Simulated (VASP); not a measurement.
# A VASP study of CdSe (Cadmoselite) (r2SCAN + rVV10): structure first, properties next, part 5 of 8

How well does r2SCAN + rVV10 reproduce what experiment finds for CdSe (Cadmoselite)? The cell is relaxed first, and properties follow on it. The start is a cell from a database of measured crystal structures.

VASP 6.6.1, plane waves and PAW; the level of theory is named at each step.

So far, gap on the k-mesh (eV): step 3 (full relaxation (r2SCAN + rVV10)) 1.07; step 4 (second relaxation) 1.07; step 7 (total and projected DOS (r2SCAN + rVV10)) 1.08. The relaxed cell has a = 4.316, c = 7.045 Å (conventional setting).

The database entry behind the starting cell differs from later determinations by our own check (inner coordinate of an old entry), so it need not match the best structure at ambient conditions.

## Step 8: Vibrations at Γ (r2SCAN + rVV10)

Level of this step: r2SCAN with rVV10; plane waves and PAW (Cd, Se) (VASP).

Zone-centre modes test whether the atoms sit at a minimum within this cell. IBRION = 6 takes the force constants from differences of forces between displaced cells, so the forces must be tight.

File INCAR:

```
SYSTEM = CdSe
PREC = Accurate
ENCUT = 400
EDIFF = 1E-08
NELM = 100
ISMEAR = 0
SIGMA = 0.05
LREAL = .FALSE.
ALGO = Normal
METAGGA = R2SCAN
LUSE_VDW = .TRUE.
IVDW_NL = 2
BPARAM = 11.95
CPARAM = 0.0093
LASPH = .TRUE.
NBANDS = 24
LORBIT = 11
LWAVE = .FALSE.
LCHARG = .FALSE.
KPAR = 4
IBRION = 6
NFREE = 2
POTIM = 0.015
ISIF = 2
NSW = 1
```

File POSCAR:

```
CdSe
1.0
    4.3156289234      0.0000000000      0.0000000000
   -2.1578144617      3.7374442810      0.0000000000
    0.0000000000      0.0000000000      7.0446329691
Cd Se
2 2
Direct
    0.3333333333      0.6666666667      0.0046907969
    0.6666666667      0.3333333333      0.5046907969
    0.3333333333      0.6666666667      0.3803092031
    0.6666666667      0.3333333333      0.8803092031
```

File KPOINTS:

```
Automatic mesh
0
Gamma
6 6 3
0 0 0
```

Potentials, in the order of the species: Cd and Se (PBE family, release 64).

Command:

```sh
> mpirun -np 4 vasp_std
```

The program printed:

```text
[... set-up lines as in an earlier step ...]
 entering main loop
       N       E                     dE             d eps       ncg     rms          rms(c)
Total rVV10 correction in eV:      1.1451381    44.2282166
Total rVV10 correction in eV:      1.1451381    44.2282166
Total rVV10 correction in eV:      1.1451381    44.2282166
Total rVV10 correction in eV:      1.1451381    44.2282166
[... 5 cycles as in an earlier step ...]
Total rVV10 correction in eV:      1.1542252    44.2282163
Total rVV10 correction in eV:      1.1542252    44.2282163
Total rVV10 correction in eV:      1.1542252    44.2282163
Total rVV10 correction in eV:      1.1542252    44.2282163
[... 1 cycle as in an earlier step ...]
Total rVV10 correction in eV:      1.1589796    44.2282163
Total rVV10 correction in eV:      1.1589796    44.2282163
Total rVV10 correction in eV:      1.1589796    44.2282163
Total rVV10 correction in eV:      1.1589796    44.2282163
[... 1 cycle as in an earlier step ...]
Total rVV10 correction in eV:      1.1724614    44.2282163
Total rVV10 correction in eV:      1.1724614    44.2282163
Total rVV10 correction in eV:      1.1724614    44.2282163
Total rVV10 correction in eV:      1.1724614    44.2282163
[... 1 cycle as in an earlier step ...]
Total rVV10 correction in eV:      1.1792205    44.2282163
Total rVV10 correction in eV:      1.1792205    44.2282163
Total rVV10 correction in eV:      1.1792205    44.2282163
Total rVV10 correction in eV:      1.1792205    44.2282163
[... 1 cycle as in an earlier step ...]
Total rVV10 correction in eV:      1.1792060    44.2282163
Total rVV10 correction in eV:      1.1792060    44.2282163
Total rVV10 correction in eV:      1.1792060    44.2282163
Total rVV10 correction in eV:      1.1792060    44.2282163
[... 1 cycle as in an earlier step ...]
Total rVV10 correction in eV:      1.1789268    44.2282163
Total rVV10 correction in eV:      1.1789268    44.2282163
Total rVV10 correction in eV:      1.1789268    44.2282163
Total rVV10 correction in eV:      1.1789268    44.2282163
[... 1 cycle as in an earlier step ...]
Total rVV10 correction in eV:      1.1788394    44.2282163
Total rVV10 correction in eV:      1.1788394    44.2282163
Total rVV10 correction in eV:      1.1788394    44.2282163
Total rVV10 correction in eV:      1.1788394    44.2282163
[... 1 cycle as in an earlier step ...]
Total rVV10 correction in eV:      1.1789676    44.2282163
Total rVV10 correction in eV:      1.1789676    44.2282163
Total rVV10 correction in eV:      1.1789676    44.2282163
Total rVV10 correction in eV:      1.1789676    44.2282163
[... 1 cycle as in an earlier step ...]
Total rVV10 correction in eV:      1.1789692    44.2282163
Total rVV10 correction in eV:      1.1789692    44.2282163
Total rVV10 correction in eV:      1.1789692    44.2282163
Total rVV10 correction in eV:      1.1789692    44.2282163
DAV:  14    -0.706334142877E+02   -0.76593E-06   -0.66213E-07   808   0.626E-03    0.163E-03
Total rVV10 correction in eV:      1.1789675    44.2282163
Total rVV10 correction in eV:      1.1789675    44.2282163
Total rVV10 correction in eV:      1.1789675    44.2282163
Total rVV10 correction in eV:      1.1789675    44.2282163
DAV:  15    -0.706334144062E+02   -0.11845E-06   -0.16031E-07   776   0.448E-03    0.161E-03
Total rVV10 correction in eV:      1.1789648    44.2282163
Total rVV10 correction in eV:      1.1789648    44.2282163
Total rVV10 correction in eV:      1.1789648    44.2282163
Total rVV10 correction in eV:      1.1789648    44.2282163
DAV:  16    -0.706334144647E+02   -0.58507E-07   -0.83687E-09   472   0.109E-03    0.324E-04
Total rVV10 correction in eV:      1.1789637    44.2282163
Total rVV10 correction in eV:      1.1789637    44.2282163
Total rVV10 correction in eV:      1.1789637    44.2282163
Total rVV10 correction in eV:      1.1789637    44.2282163
DAV:  17    -0.706334144325E+02    0.32234E-07   -0.12499E-09   456   0.194E-04    0.102E-04
Total rVV10 correction in eV:      1.1789634    44.2282163
Total rVV10 correction in eV:      1.1789634    44.2282163
Total rVV10 correction in eV:      1.1789634    44.2282163
Total rVV10 correction in eV:      1.1789634    44.2282163
DAV:  18    -0.706334144275E+02    0.50040E-08   -0.31761E-10   400   0.786E-05
Total rVV10 correction in eV:      1.1789634    44.2282163
Total rVV10 correction in eV:      1.1789634    44.2282163
Total rVV10 correction in eV:      1.1789634    44.2282163
Total rVV10 correction in eV:      1.1789634    44.2282163
Total rVV10 correction in eV:      1.1789634    44.2282163
Total rVV10 correction in eV:      1.1789634    44.2282163
Total rVV10 correction in eV:      1.1789634    44.2282163
Total rVV10 correction in eV:      1.1789634    44.2282163
   1 F= -.70633414E+02 E0= -.70633414E+02  d E =-.252924E-11
 Found     4 degrees of freedom:
 Finite differences POTIM= 0.01500 DOF=   4
 bond charge predicted
       N       E                     dE             d eps       ncg     rms          rms(c)
Total rVV10 correction in eV:      1.1789727    44.2282163
Total rVV10 correction in eV:      1.1789727    44.2282163
Total rVV10 correction in eV:      1.1789727    44.2282163
Total rVV10 correction in eV:      1.1789727    44.2282163
DAV:   1    -0.706273449124E+02    0.60695E-02   -0.23467E+00  2688   0.894E+00    0.169E-01
Total rVV10 correction in eV:      1.1789645    44.2282166
Total rVV10 correction in eV:      1.1789645    44.2282166
Total rVV10 correction in eV:      1.1789645    44.2282166
Total rVV10 correction in eV:      1.1789645    44.2282166
DAV:   2    -0.706328839825E+02   -0.55391E-02   -0.15323E-02  2848   0.813E-01    0.669E-02
Total rVV10 correction in eV:      1.1789632    44.2282166
Total rVV10 correction in eV:      1.1789632    44.2282166
Total rVV10 correction in eV:      1.1789632    44.2282166
Total rVV10 correction in eV:      1.1789632    44.2282166
DAV:   3    -0.706328615898E+02    0.22393E-04   -0.22581E-04  3488   0.102E-01    0.506E-02
Total rVV10 correction in eV:      1.1789641    44.2282166
Total rVV10 correction in eV:      1.1789641    44.2282166
Total rVV10 correction in eV:      1.1789641    44.2282166
Total rVV10 correction in eV:      1.1789641    44.2282166
DAV:   4    -0.706328636551E+02   -0.20653E-05   -0.32536E-05  3040   0.353E-02    0.141E-02
Total rVV10 correction in eV:      1.1789645    44.2282166
Total rVV10 correction in eV:      1.1789645    44.2282166
Total rVV10 correction in eV:      1.1789645    44.2282166
Total rVV10 correction in eV:      1.1789645    44.2282166
DAV:   5    -0.706328657712E+02   -0.21160E-05   -0.73498E-06  3336   0.166E-02    0.587E-03
Total rVV10 correction in eV:      1.1789646    44.2282166
Total rVV10 correction in eV:      1.1789646    44.2282166
Total rVV10 correction in eV:      1.1789646    44.2282166
Total rVV10 correction in eV:      1.1789646    44.2282166
DAV:   6    -0.706328658096E+02   -0.38416E-07   -0.67352E-07  2960   0.477E-03    0.180E-03
Total rVV10 correction in eV:      1.1789648    44.2282166
Total rVV10 correction in eV:      1.1789648    44.2282166
Total rVV10 correction in eV:      1.1789648    44.2282166
Total rVV10 correction in eV:      1.1789648    44.2282166
DAV:   7    -0.706328658499E+02   -0.40302E-07   -0.76769E-08  3408   0.190E-03    0.495E-04
Total rVV10 correction in eV:      1.1789649    44.2282166
Total rVV10 correction in eV:      1.1789649    44.2282166
Total rVV10 correction in eV:      1.1789649    44.2282166
Total rVV10 correction in eV:      1.1789649    44.2282166
DAV:   8    -0.706328658491E+02    0.75897E-09   -0.85254E-09  1672   0.584E-04
Total rVV10 correction in eV:      1.1789650    44.2282166
Total rVV10 correction in eV:      1.1789650    44.2282166
Total rVV10 correction in eV:      1.1789650    44.2282166
Total rVV10 correction in eV:      1.1789650    44.2282166
Total rVV10 correction in eV:      1.1789650    44.2282166
Total rVV10 correction in eV:      1.1789650    44.2282166
Total rVV10 correction in eV:      1.1789650    44.2282166
Total rVV10 correction in eV:      1.1789650    44.2282166
   2 F= -.70632866E+02 E0= -.70632866E+02  d E =-.679007E-12
[...]
3 F= -.70632865E+02 E0= -.70632865E+02  d E =-.678532E-12
[...]
4 F= -.70632755E+02 E0= -.70632755E+02  d E =-.437018E-11
[...]
5 F= -.70632654E+02 E0= -.70632654E+02  d E =-.232228E-11
[...]
6 F= -.70632798E+02 E0= -.70632798E+02  d E =-.271280E-11
[...]
7 F= -.70632797E+02 E0= -.70632797E+02  d E =-.271242E-11
[...]
8 F= -.70632609E+02 E0= -.70632609E+02  d E =-.220451E-11
 Finite differences progress:
  Degree of freedom:   4/  4
  Displacement:        1/  2
  Total:               7/  8
 bond charge predicted
       N       E                     dE             d eps       ncg     rms          rms(c)
Total rVV10 correction in eV:      1.1789419    44.2282164
Total rVV10 correction in eV:      1.1789419    44.2282164
Total rVV10 correction in eV:      1.1789419    44.2282164
Total rVV10 correction in eV:      1.1789419    44.2282164
DAV:   1    -0.706290543407E+02    0.35549E-02   -0.73174E-01   832   0.335E+00    0.315E-01
Total rVV10 correction in eV:      1.1789165    44.2282164
Total rVV10 correction in eV:      1.1789165    44.2282164
Total rVV10 correction in eV:      1.1789165    44.2282164
Total rVV10 correction in eV:      1.1789165    44.2282164
DAV:   2    -0.706326050747E+02   -0.35507E-02   -0.20695E-02  1016   0.767E-01    0.126E-01
Total rVV10 correction in eV:      1.1789400    44.2282164
Total rVV10 correction in eV:      1.1789400    44.2282164
Total rVV10 correction in eV:      1.1789400    44.2282164
Total rVV10 correction in eV:      1.1789400    44.2282164
DAV:   3    -0.706325812953E+02    0.23779E-04   -0.21653E-04   864   0.108E-01    0.738E-02
Total rVV10 correction in eV:      1.1789539    44.2282164
Total rVV10 correction in eV:      1.1789539    44.2282164
Total rVV10 correction in eV:      1.1789539    44.2282164
Total rVV10 correction in eV:      1.1789539    44.2282164
DAV:   4    -0.706325951568E+02   -0.13861E-04   -0.92557E-05  1008   0.546E-02    0.113E-02
Total rVV10 correction in eV:      1.1789468    44.2282164
Total rVV10 correction in eV:      1.1789468    44.2282164
Total rVV10 correction in eV:      1.1789468    44.2282164
Total rVV10 correction in eV:      1.1789468    44.2282164
DAV:   5    -0.706325954901E+02   -0.33337E-06   -0.13333E-05   832   0.263E-02    0.961E-03
Total rVV10 correction in eV:      1.1789459    44.2282164
Total rVV10 correction in eV:      1.1789459    44.2282164
Total rVV10 correction in eV:      1.1789459    44.2282164
Total rVV10 correction in eV:      1.1789459    44.2282164
DAV:   6    -0.706325957140E+02   -0.22389E-06   -0.92283E-07  1024   0.751E-03    0.459E-03
Total rVV10 correction in eV:      1.1789454    44.2282164
Total rVV10 correction in eV:      1.1789454    44.2282164
Total rVV10 correction in eV:      1.1789454    44.2282164
Total rVV10 correction in eV:      1.1789454    44.2282164
DAV:   7    -0.706325958010E+02   -0.86990E-07   -0.99057E-08   976   0.231E-03    0.168E-03
Total rVV10 correction in eV:      1.1789446    44.2282164
Total rVV10 correction in eV:      1.1789446    44.2282164
Total rVV10 correction in eV:      1.1789446    44.2282164
Total rVV10 correction in eV:      1.1789446    44.2282164
DAV:   8    -0.706325958230E+02   -0.22001E-07   -0.63338E-08   944   0.160E-03    0.282E-04
Total rVV10 correction in eV:      1.1789446    44.2282164
Total rVV10 correction in eV:      1.1789446    44.2282164
Total rVV10 correction in eV:      1.1789446    44.2282164
Total rVV10 correction in eV:      1.1789446    44.2282164
DAV:   9    -0.706325958248E+02   -0.17544E-08   -0.46182E-09   512   0.496E-04
Total rVV10 correction in eV:      1.1789444    44.2282164
Total rVV10 correction in eV:      1.1789444    44.2282164
Total rVV10 correction in eV:      1.1789444    44.2282164
Total rVV10 correction in eV:      1.1789444    44.2282164
Total rVV10 correction in eV:      1.1789445    44.2282164
Total rVV10 correction in eV:      1.1789445    44.2282164
Total rVV10 correction in eV:      1.1789445    44.2282164
Total rVV10 correction in eV:      1.1789445    44.2282164
   9 F= -.70632596E+02 E0= -.70632596E+02  d E =-.412371E-11
 Finite differences progress:
  Degree of freedom:   4/  4
  Displacement:        2/  2
  Total:               8/  8
```

The job ended after 15 min (4 MPI ranks of AMD EPYC 7R43, shared host; peak memory 1.7 GiB; 60 min of CPU time).

(Part 5 of 8 ends here.)

[Lines on the potential files, build, host, timing and source positions are cut from VASP's logs without a mark.]

[Logs are printed without paths, hosts, clocks, repeated set-up lines and the standing remarks that a program may print on its own settings, such as how far it seeks lower states.]

[Hosts, paths, dates, database ids (printed as entryN), source tags and the programs' standing remarks are cut or masked in the printed files.]

[A measured line is paired with the nearest computed mode of its activity, which favours agreement.]

[In band tables of VASP the shares of atoms and orbitals are scaled to a sum of 1 inside the atoms' spheres.]
